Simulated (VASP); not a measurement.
# NaHg3 (P1) in VASP: single point with PBEsol

Aim: the single point of NaHg3 with PBEsol.

Everything below comes from runs of VASP 6.6.1. Logs are shortened: lines on timing, memory, paths and dates and some standing lists are left out, and cuts for length are marked.

### 1 The cell of the first run

The typed cell holds 8 atoms: a = 9.281 Å, b = 4.641 Å, c = 4.641 Å, α = 90.00°, β = 90.00°, γ = 90.00°.

### 2 Single point, PBEsol

Contents of INCAR:

```
PREC = Accurate
ENCUT = 400
EDIFF = 1E-6
ISMEAR = -1
SIGMA = 0.1
LREAL = False
LASPH = True
NELM = 120
ALGO = Normal
ISIF = 2
LWAVE = False
LCHARG = False
GGA = PS
NBANDS = 53
GGA_COMPAT = False
```

Contents of KPOINTS:

```
regular mesh
0
Gamma
  1 2 2
```

Contents of POSCAR:

```
NaHg3
1.0
    9.2812600000      0.0000000000      0.0000000000
    0.0000000000      4.6406300000      0.0000000000
    0.0000000000      0.0000000000      4.6406300000
Na Hg
2 6
Direct
    0.0082319642      0.0075780659     -0.0644897352
    0.4887039044      0.0265095472     -0.0096271411
    0.0006578848      0.4977334974      0.4992014015
    0.2548073214     -0.0139972374      0.4954516951
    0.2434952797      0.5131822619      0.0125015354
    0.4927761963      0.5079045302      0.5106257125
    0.7465163135      0.0023343813      0.5079256480
    0.7512003758      0.4930882229      0.0011668674
```

Potentials or basis: VASP PAW PBE potentials, release 64 (Na_pv, Hg).

Run with:

```sh
$ cat potpaw_PBE.64/Na_pv/POTCAR potpaw_PBE.64/Hg/POTCAR > POTCAR
$ mpirun -np 1 vasp_std > vasp.out
```

OUTCAR:

```text
PREC = Accurate
   ENCUT = 400
   EDIFF = 1E-6
   ISMEAR = -1
   LREAL = False
   LASPH = True
   NELM = 120
   ISIF = 2
   GGA = PS

 ion  position               nearest neighbor table
   1  0.008  0.008  0.936-   3 3.05   4 3.07   3 3.11   7 3.14   5 3.19   5 3.23   8 3.30
   2  0.489  0.027  0.990-   6 3.15   4 3.17   4 3.20   5 3.21   8 3.26   6 3.28   7 3.28   6 3.29
                             5 3.30
   3  0.001  0.498  0.499-   1 3.05   1 3.11   5 3.19   4 3.27   8 3.27   5 3.28   8 3.28   7 3.29
                             7 3.32   4 3.35
   4  0.255  0.986  0.495-   1 3.07   6 3.13   5 3.14   2 3.17   2 3.20   5 3.25   3 3.27   6 3.28
                             5 3.32   3 3.35   5 3.43
   5  0.243  0.513  0.013-   4 3.14   1 3.19   3 3.19   2 3.21   1 3.23   4 3.25   6 3.27   3 3.28
                             6 3.28   2 3.30   4 3.32   4 3.43
   6  0.493  0.508  0.511-   4 3.13   2 3.15   5 3.27   4 3.28   2 3.28   5 3.28   7 3.29   2 3.29
                             8 3.31   7 3.32   8 3.37
   7  0.747  0.002  0.508-   1 3.14   8 3.23   8 3.27   2 3.28   6 3.29   8 3.29   3 3.29   3 3.32
                             6 3.32   8 3.33
   8  0.751  0.493  0.001-   7 3.23   2 3.26   3 3.27   7 3.27   3 3.28   7 3.29   1 3.30   6 3.31
                             7 3.33   6 3.37

  LATTYP: Found a simple tetragonal cell.
 ALAT       =     4.6406300000
 C/A-ratio  =     2.0000000000

  Lattice vectors:

 A1 = (   0.0000000000,   4.6406300000,   0.0000000000)
 A2 = (   0.0000000000,   0.0000000000,   4.6406300000)
 A3 = (   9.2812600000,   0.0000000000,   0.0000000000)

Analysis of symmetry for initial positions (statically):
=====================================================================
 Subroutine PRICEL returns:
 Original cell was already a primitive cell.

 Routine SETGRP: Setting up the symmetry group for a
 simple tetragonal supercell.

 Subroutine GETGRP returns: Found  1 space group operations
 (whereof  1 operations were pure point group operations)
 out of a pool of 16 trial point group operations.

The static configuration has the point symmetry C_1 .

Analysis of symmetry for dynamics (positions and initial velocities):
=====================================================================
 Subroutine PRICEL returns:
 Original cell was already a primitive cell.

 Routine SETGRP: Setting up the symmetry group for a
 simple tetragonal supercell.

 Subroutine GETGRP returns: Found  1 space group operations
 (whereof  1 operations were pure point group operations)
 out of a pool of 16 trial point group operations.

The dynamic configuration has the point symmetry C_1 .

 Subroutine INISYM returns: Found  1 space group operations
 (whereof  1 operations are pure point group operations),
 and found     1 'primitive' translations

----------------------------------------------------------------------------------------

                                     Primitive cell

  volume of cell :     199.8761

  direct lattice vectors                    reciprocal lattice vectors
     9.281260000  0.000000000  0.000000000     0.107743992  0.000000000  0.000000000
     0.000000000  4.640630000  0.000000000     0.000000000  0.215487983  0.000000000
     0.000000000  0.000000000  4.640630000     0.000000000  0.000000000  0.215487983

  length of vectors
     9.281260000  4.640630000  4.640630000     0.107743992  0.215487983  0.215487983

  position of ions in fractional coordinates (direct lattice)
     0.008231964  0.007578066  0.935510265
     0.488703904  0.026509547  0.990372859
     0.000657885  0.497733497  0.499201402
     0.254807321  0.986002763  0.495451695
     0.243495280  0.513182262  0.012501535
     0.492776196  0.507904530  0.510625713
     0.746516314  0.002334381  0.507925648
     0.751200376  0.493088223  0.001166867

  ion indices of the primitive-cell ions
   primitive index   ion index
                 1           1
                 2           2
                 3           3
                 4           4
                 5           5
                 6           6
                 7           7
                 8           8

----------------------------------------------------------------------------------------

 KPOINTS: regular mesh

Automatic generation of k-mesh.
 Grid dimensions read from file:
 generate k-points for:    1    2    2

 Generating k-lattice:

  Cartesian coordinates                     Fractional coordinates (reciprocal lattice)
     0.107743992  0.000000000  0.000000000     1.000000000  0.000000000  0.000000000
     0.000000000  0.107743992  0.000000000     0.000000000  0.500000000  0.000000000
     0.000000000  0.000000000  0.107743992     0.000000000  0.000000000  0.500000000

  Length of vectors
     0.107743992  0.107743992  0.107743992

  Shift w.r.t. Gamma in fractional coordinates (k-lattice)
     0.000000000  0.000000000  0.000000000

 Subroutine IBZKPT returns following result:
 ===========================================

 Found      4 irreducible k-points:

 Following reciprocal coordinates:
            Coordinates               Weight
  0.000000  0.000000  0.000000      1.000000
  0.000000  0.500000  0.000000      1.000000
  0.000000  0.000000  0.500000      1.000000
  0.000000  0.500000  0.500000      1.000000
   k-points           NKPTS =      4   k-points in BZ     NKDIM =      4   number of bands    NBANDS=     53
   number of dos      NEDOS =    301   number of ions     NIONS =      8
   total plane-waves  NPLWV =  57600
   dimension x,y,z NGX =    64 NGY =   30 NGZ =   30
   dimension x,y,z NGXF=   128 NGYF=   60 NGZF=   60
   ions per type =               2   6
   NGX,Y,Z   is equivalent  to a cutoff of  11.46, 10.75, 10.75 a.u.
   NGXF,Y,Z  is equivalent  to a cutoff of  22.93, 21.49, 21.49 a.u.
 SYSTEM =  unknown system
   PREC   = accura    normal or accurate (medium, high low for compatibility)
   ISTART =      0    job   : 0-new  1-cont  2-samecut
   ICHARG =      2    charge: 1-file 2-atom 10-const
   ISPIN  =      1    spin polarized calculation?
   LNONCOLLINEAR =      F non collinear calculations
   LSORBIT =      F    spin-orbit coupling
   LASPH  =      T    aspherical Exc in radial PAW
   ENCUT  =  400.0 eV  29.40 Ry    5.42 a.u.  15.14  7.57  7.57*2*pi/ulx,y,z
   NELM   =    120;   NELMIN=  2; NELMDL= -5     # of ELM steps
   EDIFF  = 0.1E-05   stopping-criterion for ELM
   LREAL  =      F    real-space projection
   EDIFFG = 0.1E-04   stopping-criterion for IOM
   NSW    =      0    number of steps for IOM
   IBRION =     -1    ionic relax: 0-MD 1-quasi-New 2-CG
   NFREE  =      0    steps in history (QN), initial steepest desc. (CG)
   ISIF   =      2    stress and relaxation
   ISYM   =      2    0-nonsym 1-usesym 2-fastsym
   POTIM  = 0.5000    time-step for ionic-motion
   TEBEG  =    0.0;   TEEND  =   0.0 temperature during run
   PSTRESS=    0.0 pullay stress
   NELECT =      86.0000    total number of electrons
   NUPDOWN=      -1.0000    fix difference up-down
   EMIN   =  10.00;   EMAX   =-10.00  energy-range for DOS
   EFERMI =   0.00;   METHOD = LEGACY
   ISMEAR =    -1;   SIGMA  =   0.10  broadening in eV -4-tet -1-fermi 0-gaus
   EFERMI_NEDOS =   21; number of points for ismear=-14 and -15
   IALGO  =     38    algorithm
   IMIX   =      4    mixing-type and parameters
     AMIX     =   0.40;   BMIX     =  1.00
     AMIX_MAG =   1.60;   BMIX_MAG =  1.00
  volume/ion in A,a.u.               =      24.98       168.60
  Fermi-wavevector in a.u.,A,eV,Ry     =   1.235911  2.335534 20.782589  1.527477
  Thomas-Fermi vector in A             =   2.370542
   LORBIT       =      0    0 simple, 1 ext, 2 COOP (PROOUT), +10 PAW based schemes
   GGA     = PS    functional components
   LHFCALC =     F    Hartree Fock is set to
   AEXX    =    0.0000 exact exchange contribution
   IVDW    =     0    specifies the selected vdW correction
   LEPSILON=     F    determine dielectric tensor
   LRPA    =     F    only Hartree local field effects (RPA)
 non-spin polarized calculation
  energy-cutoff  :      400.00
  volume of cell :      199.88
 maximum number of plane-waves:      3679
 NGX is ok and might be reduce to    64
   NGX = 31   NGY = 15   NGZ = 15

 number of electron      85.9999997 magnetization

 Free energy of the ion-electron system (eV)
  ---------------------------------------------------
  ext. energy  EPLUGINS =         0.00000000
  ---------------------------------------------------
  free energy    TOTEN  =        -7.86867905 eV

  energy without entropy =       -7.72646562  energy(sigma->0) =       -7.79757233

 E-fermi :   1.6712     XC(G=0):  -9.9834

 val. band max:        1.5763837887   @ k =   0.0000   0.0000   0.0000
 cond. band min:       1.8063011769   @ k =   0.0000   0.0000   0.0000
 fundamental gap:      0.2299173882
 Fermi energy:         1.6711704757

 k-point     1 :       0.0000    0.0000    0.0000
  band No.  band energies     occupation
      1     -21.8840      2.00000
      2     -21.8813      2.00000
      3     -21.8798      2.00000
      4     -21.8783      2.00000
      5     -21.8771      2.00000
      6     -21.8764      2.00000
[... 45 lines left out ...]
     52       7.0554      0.00000
     53       7.2963      0.00000

 k-point     2 :       0.0000    0.5000    0.0000
  band No.  band energies     occupation
      1     -21.8853      2.00000
      2     -21.8817      2.00000
      3     -21.8803      2.00000
      4     -21.8792      2.00000
      5     -21.8776      2.00000
      6     -21.8771      2.00000
[... 45 lines left out ...]
     52       6.4473      0.00000
     53       6.7417      0.00000

 k-point     3 :       0.0000    0.0000    0.5000
  band No.  band energies     occupation
      1     -21.8837      2.00000
      2     -21.8828      2.00000
      3     -21.8807      2.00000
      4     -21.8793      2.00000
      5     -21.8782      2.00000
      6     -21.8763      2.00000
[... 45 lines left out ...]
     52       6.4627      0.00000
     53       6.7631      0.00000

 k-point     4 :       0.0000    0.5000    0.5000
  band No.  band energies     occupation
      1     -21.8848      2.00000
      2     -21.8826      2.00000
      3     -21.8806      2.00000
      4     -21.8794      2.00000
      5     -21.8788      2.00000
      6     -21.8774      2.00000
[... 45 lines left out ...]
     52       6.7523      0.00000
     53       6.7687      0.00000

------------------------ aborting loop because EDIFF is reached ----------------------------------------

  FORCE on cell =-STRESS in cart. coord.  units (eV):
  Direction    XX          YY          ZZ          XY          YZ          ZX
  --------------------------------------------------------------------------------------
  -------------------------------------------------------------------------------------
  Total       -4.6397055     -4.6964002     -4.8119876     -0.0664647     -0.0302710     -0.0575925
  in kB      -37.1911987    -37.6456546    -38.5721866     -0.5327716     -0.2426478     -0.4616532
  external PRESSURE =     -37.8030133 kB  Pullay stress =       0.0000000 kB

 VOLUME and BASIS-vectors are now :
 -----------------------------------------------------------------------------
  energy-cutoff  :      400.00
  volume of cell :      199.88
      direct lattice vectors                 reciprocal lattice vectors
     9.281260000  0.000000000  0.000000000     0.107743992  0.000000000  0.000000000
     0.000000000  4.640630000  0.000000000     0.000000000  0.215487983  0.000000000
     0.000000000  0.000000000  4.640630000     0.000000000  0.000000000  0.215487983

 POSITION                                       TOTAL-FORCE (eV/Angst)
 -----------------------------------------------------------------------------------
      0.07640      0.03517      4.34136        -0.129766     -0.040487      0.484854
      4.53579      0.12302      4.59595         0.159859     -0.135125      0.111573
      0.00611      2.30980      2.31661        -0.045623     -0.012534     -0.257351
      2.36493      4.57567      2.29921         0.019578      0.170324     -0.133426
      2.25994      2.38149      0.05802        -0.054343     -0.072190     -0.046987
      4.57358      2.35700      2.36963         0.131187      0.038248     -0.040824
      6.92861      0.01083      2.35709        -0.028134     -0.032934     -0.190553
      6.97209      2.28824      0.00541        -0.052757      0.084698      0.072714
 -----------------------------------------------------------------------------------
    total drift:                                0.000774      0.000110     -0.000043

  FREE ENERGIE OF THE ION-ELECTRON SYSTEM (eV)
  ---------------------------------------------------
  free  energy   TOTEN  =        -7.8686790526 eV

  energy  without entropy=       -7.7264656154  energy(sigma->0) =       -7.79757233
```

Wall time 31 s (1 thread of AMD EPYC 7R43 (Zen 3), shared host); peak memory 0.19 GiB.

Results:

| Property | Result |
| --- | --- |
| Free energy | -7.8687 eV |
| Pressure | -3.8 GPa |
| Largest force | 0.504 eV/Å |
| Band gap on the k mesh | zero (bands 43 and 44 overlap by 1.61 eV) |

Forces in eV/Å, atoms in the order of the input:
```
Na  -0.130 -0.040  0.485
Na   0.160 -0.135  0.112
Hg  -0.046 -0.013 -0.257
Hg   0.020  0.170 -0.133
Hg  -0.054 -0.072 -0.047
Hg   0.131  0.038 -0.041
Hg  -0.028 -0.033 -0.191
Hg  -0.053  0.085  0.073
```

Caveat: the k points lie up to 0.68 Å⁻¹ apart, too coarse for converged energies and pressures of a metal; the PAW data sets were made with another functional, which shifts forces and pressure a little; spin-orbit coupling is left out, which moves the levels of the heavy elements.

The gap in the log of VASP goes by the Fermi energy; the results here count the filled bands.